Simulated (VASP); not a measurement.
# Ca2AsI (R-3m) in VASP: a series of runs, part 2 of 2

VASP 6.6.1.

## 5. Single point, r2SCAN

This run uses another cell than the first one, of 31.00 Å³/atom.

POSCAR reads:

```
Ca2AsI
1.0
    2.1915506637      1.2652923656      7.4535516830
   -2.1915506637      1.2652923656      7.4535516830
    0.0000000000     -2.5305847313      7.4535516830
Ca As I
2 1 1
Direct
    0.2311722888      0.2311722888      0.2311722888
    0.7688277112      0.7688277112      0.7688277112
    0.5000000000      0.5000000000      0.5000000000
    0.0000000000      0.0000000000      0.0000000000
```

INCAR.step1 reads:

```
SYSTEM = Ca2AsI
ALGO = Normal ; EDIFF = 1E-5
ENCUT = 550 ; GGA = PE
GGA_COMPAT = .False. ; ISMEAR = -1
LASPH = .True. ; LCHARG = .False.
LREAL = .False. ; LWAVE = .True.
NBANDS = 24 ; NELM = 120
PREC = Accurate ; SIGMA = 0.1
```

INCAR.step2 reads:

```
SYSTEM = Ca2AsI
ALGO = Normal ; EDIFF = 1E-6
ENCUT = 550 ; GGA_COMPAT = .False.
ISIF = 2 ; ISMEAR = -1
ISTART = 1 ; LASPH = .True.
LCHARG = .False. ; LMIXTAU = .True.
LREAL = .False. ; LWAVE = .False.
METAGGA = R2SCAN ; NBANDS = 24
NELM = 120 ; PREC = Accurate
SIGMA = 0.1
```

KPOINTS reads:

```
k-points
0
Gamma
  8 8 8
  0 0 0
```

Potentials or basis: VASP PAW PBE potentials, release 64 (Ca_sv, As, I).

Command:

```sh
cat potpaw_PBE.64/Ca_sv/POTCAR potpaw_PBE.64/As/POTCAR potpaw_PBE.64/I/POTCAR > POTCAR
cp INCAR.step1 INCAR
mpirun -np 1 vasp_std > vasp.out
cp INCAR.step2 INCAR
mpirun -np 1 vasp_std > vasp.out
```

OUTCAR:

```text
SYSTEM = Ca2AsI
   EDIFF = 1E-6
   ENCUT = 550
   ISIF = 2
   ISMEAR = -1
   ISTART = 1
   LASPH = .True.
   LREAL = .False.
   METAGGA = R2SCAN
   NELM = 120
   PREC = Accurate

 ion  position               nearest neighbor table
   1  0.231  0.231  0.231-   3 2.91   3 2.91   3 2.91
   2  0.769  0.769  0.769-   3 2.91   3 2.91   3 2.91
   3  0.500  0.500  0.500-   1 2.91   1 2.91   2 2.91   2 2.91   1 2.91   2 2.91
   4  0.000  0.000  0.000-

  LATTYP: Found a trigonal (rhomboedric) cell.
 ALAT       =     7.8714224746
 COS(alpha) =     0.8449661326

  Lattice vectors:

 A1 = (   2.1915506637,   1.2652923656,   7.4535516830)
 A2 = (  -2.1915506637,   1.2652923656,   7.4535516830)
 A3 = (   0.0000000000,  -2.5305847313,   7.4535516830)

Analysis of symmetry for initial positions (statically):
=====================================================================
 Subroutine PRICEL returns:
 Original cell was already a primitive cell.

 Routine SETGRP: Setting up the symmetry group for a
 trigonal (rhombohedral) supercell.

 Subroutine GETGRP returns: Found 12 space group operations
 (whereof 12 operations were pure point group operations)
 out of a pool of 12 trial point group operations.

The static configuration has the point symmetry D_3d.

Analysis of symmetry for dynamics (positions and initial velocities):
=====================================================================
 Subroutine PRICEL returns:
 Original cell was already a primitive cell.

 Routine SETGRP: Setting up the symmetry group for a
 trigonal (rhombohedral) supercell.

 Subroutine GETGRP returns: Found 12 space group operations
 (whereof 12 operations were pure point group operations)
 out of a pool of 12 trial point group operations.

The dynamic configuration has the point symmetry D_3d.

[... 116 lines left out ...]
   EFERMI =   0.00;   METHOD = LEGACY
   ISMEAR =    -1;   SIGMA  =   0.10  broadening in eV -4-tet -1-fermi 0-gaus
   EFERMI_NEDOS =   21; number of points for ismear=-14 and -15
   IALGO  =     38    algorithm
   IMIX   =      4    mixing-type and parameters
     AMIX     =   0.40;   BMIX     =  1.00
     AMIX_MAG =   1.60;   BMIX_MAG =  1.00
  volume/ion in A,a.u.               =      31.00       209.22
  Fermi-wavevector in a.u.,A,eV,Ry     =   1.042251  1.969570 14.779847  1.086288
  Thomas-Fermi vector in A             =   2.176908
   LORBIT       =      0    0 simple, 1 ext, 2 COOP (PROOUT), +10 PAW based schemes
   METAGGA = R2SCAN    functional components
   LHFCALC =     F    Hartree Fock is set to
   AEXX    =    0.0000 exact exchange contribution
   IVDW    =     0    specifies the selected vdW correction
   LEPSILON=     F    determine dielectric tensor
   LRPA    =     F    only Hartree local field effects (RPA)
 non-spin polarized calculation
  energy-cutoff  :      550.00
  volume of cell :      124.01
 maximum number of plane-waves:      3677
   NGX = 31   NGY = 31   NGZ = 31

 number of electron      31.9999999 magnetization

 Free energy of the ion-electron system (eV)
  ---------------------------------------------------
  ext. energy  EPLUGINS =         0.00000000
  ---------------------------------------------------
  free energy    TOTEN  =       -59.89964851 eV

  energy without entropy =      -59.89963231  energy(sigma->0) =      -59.89964041

 E-fermi :   4.1100     XC(G=0):  -9.0492

 val. band max:        3.0974848822   @ k =   0.0000   0.0000   0.0000
 cond. band min:       4.9686942812   @ k =   0.5000   0.5000   0.0000
 fundamental gap:      1.8712093990
 Fermi energy:         4.1099736207

 k-point     1 :       0.0000    0.0000    0.0000
  band No.  band energies     occupation
      1     -39.0057      2.00000
      2     -38.9961      2.00000
      3     -19.2432      2.00000
      4     -19.1492      2.00000
      5     -19.1158      2.00000
      6     -19.1158      2.00000
[... 637 lines left out ...]
     23       8.2156      0.00000
     24       8.2607      0.00000

 [... further k-points ...]

------------------------ aborting loop because EDIFF is reached ----------------------------------------

  FORCE on cell =-STRESS in cart. coord.  units (eV):
  Direction    XX          YY          ZZ          XY          YZ          ZX
  --------------------------------------------------------------------------------------
  -------------------------------------------------------------------------------------
  Total        0.1504549      0.1504549      0.1207929     -0.0000000     -0.0000000      0.0000000
  in kB        1.9438381      1.9438381      1.5606130     -0.0000000     -0.0000000      0.0000000
  external PRESSURE =       1.8160964 kB  Pullay stress =       0.0000000 kB

 VOLUME and BASIS-vectors are now :
 -----------------------------------------------------------------------------
  energy-cutoff  :      550.00
  volume of cell :      124.01
      direct lattice vectors                 reciprocal lattice vectors
     2.191550664  1.265292366  7.453551683     0.228148958  0.131721862  0.044721409
    -2.191550664  1.265292366  7.453551683    -0.228148958  0.131721862  0.044721409
     0.000000000 -2.530584731  7.453551683     0.000000000 -0.263443724  0.044721409

 POSITION                                       TOTAL-FORCE (eV/Angst)
 -----------------------------------------------------------------------------------
      0.00000     -0.00000      5.16916        -0.000000     -0.000000      0.028698
      0.00000     -0.00000     17.19149        -0.000000      0.000000     -0.028698
      0.00000     -0.00000     11.18033         0.000000     -0.000000      0.000000
      0.00000      0.00000      0.00000        -0.000000      0.000000     -0.000000
 -----------------------------------------------------------------------------------
    total drift:                               -0.000000      0.000000     -0.000000

  FREE ENERGIE OF THE ION-ELECTRON SYSTEM (eV)
  ---------------------------------------------------
  free  energy   TOTEN  =       -59.8996485137 eV

  energy  without entropy=      -59.8996323122  energy(sigma->0) =      -59.89964041
```

OUTCAR.step1:

```text
SYSTEM = Ca2AsI
   EDIFF = 1E-5
   ENCUT = 550
   GGA = PE
   ISMEAR = -1
   LASPH = .True.
[... 876 lines left out ...]
      0.00000     -0.00000     17.19149        -0.000000      0.000000     -0.035225
      0.00000     -0.00000     11.18033        -0.000000      0.000000      0.000000
      0.00000      0.00000      0.00000         0.000000      0.000000      0.000000
 -----------------------------------------------------------------------------------
    total drift:                               -0.000000      0.000000     -0.000000

  FREE ENERGIE OF THE ION-ELECTRON SYSTEM (eV)
  ---------------------------------------------------
  free  energy   TOTEN  =       -15.6921204027 eV

  energy  without entropy=      -15.6920434930  energy(sigma->0) =      -15.69208195
```

It took 17 min on 1 thread of Intel Xeon 6975P-C (Granite Rapids), shared host; peak memory 0.65 GiB.

Results:

- Free energy: -59.8996 eV
- Pressure: 0.2 GPa
- Largest force: 0.029 eV/Å
- Band gap on the k mesh: 1.87 eV (least direct gap 2.18 eV)

Forces on the atoms (eV/Å):
```
Ca   0.000  0.000  0.029
Ca   0.000  0.000 -0.029
As   0.000  0.000  0.000
I    0.000  0.000  0.000
```

Caveat: the PAW data sets were made with another functional, which shifts forces and pressure a little; spin-orbit coupling is left out, which moves the levels of the heavy elements.

## 6. Overview

| cell | k mesh | smearing | gap on the mesh (eV) | pressure (GPa) | largest force (eV/Å) |
| --- | --- | --- | --- | --- | --- |
| a = 7.700 Å, angles 32.6°, 4 atoms, atomic positions A | 6 × 6 × 6 | gaussian 0.01 eV | 1.71 | 2.2 | 0.03 |
| a = 7.871 Å, angles 32.3°, 4 atoms, atomic positions B | 6 × 6 × 6 | gaussian 0.01 eV | 1.87 | 0.2 | 0.03 |
| a = 8.111 Å, angles 32.0°, 4 atoms, atomic positions C | 6 × 6 × 6 | gaussian 0.01 eV | 2.05 | -1.9 | 0.03 |
| a = 7.871 Å, angles 32.3°, 4 atoms, atomic positions B | 8 × 8 × 8 | fermi-dirac 0.1 eV | 1.87 | 0.2 | 0.03 |

Alike in all rows: task single point; level r2SCAN; potentials or basis VASP PAW PBE potentials, release 64 (Ca_sv, As, I); no spin polarisation; cutoff (eV) 550.

Caveats: the PAW data sets were made with another functional, which shifts forces and pressure a little; spin-orbit coupling is left out, which moves the levels of the heavy elements.

Absolute energies hang on the potentials; compare differences alone.
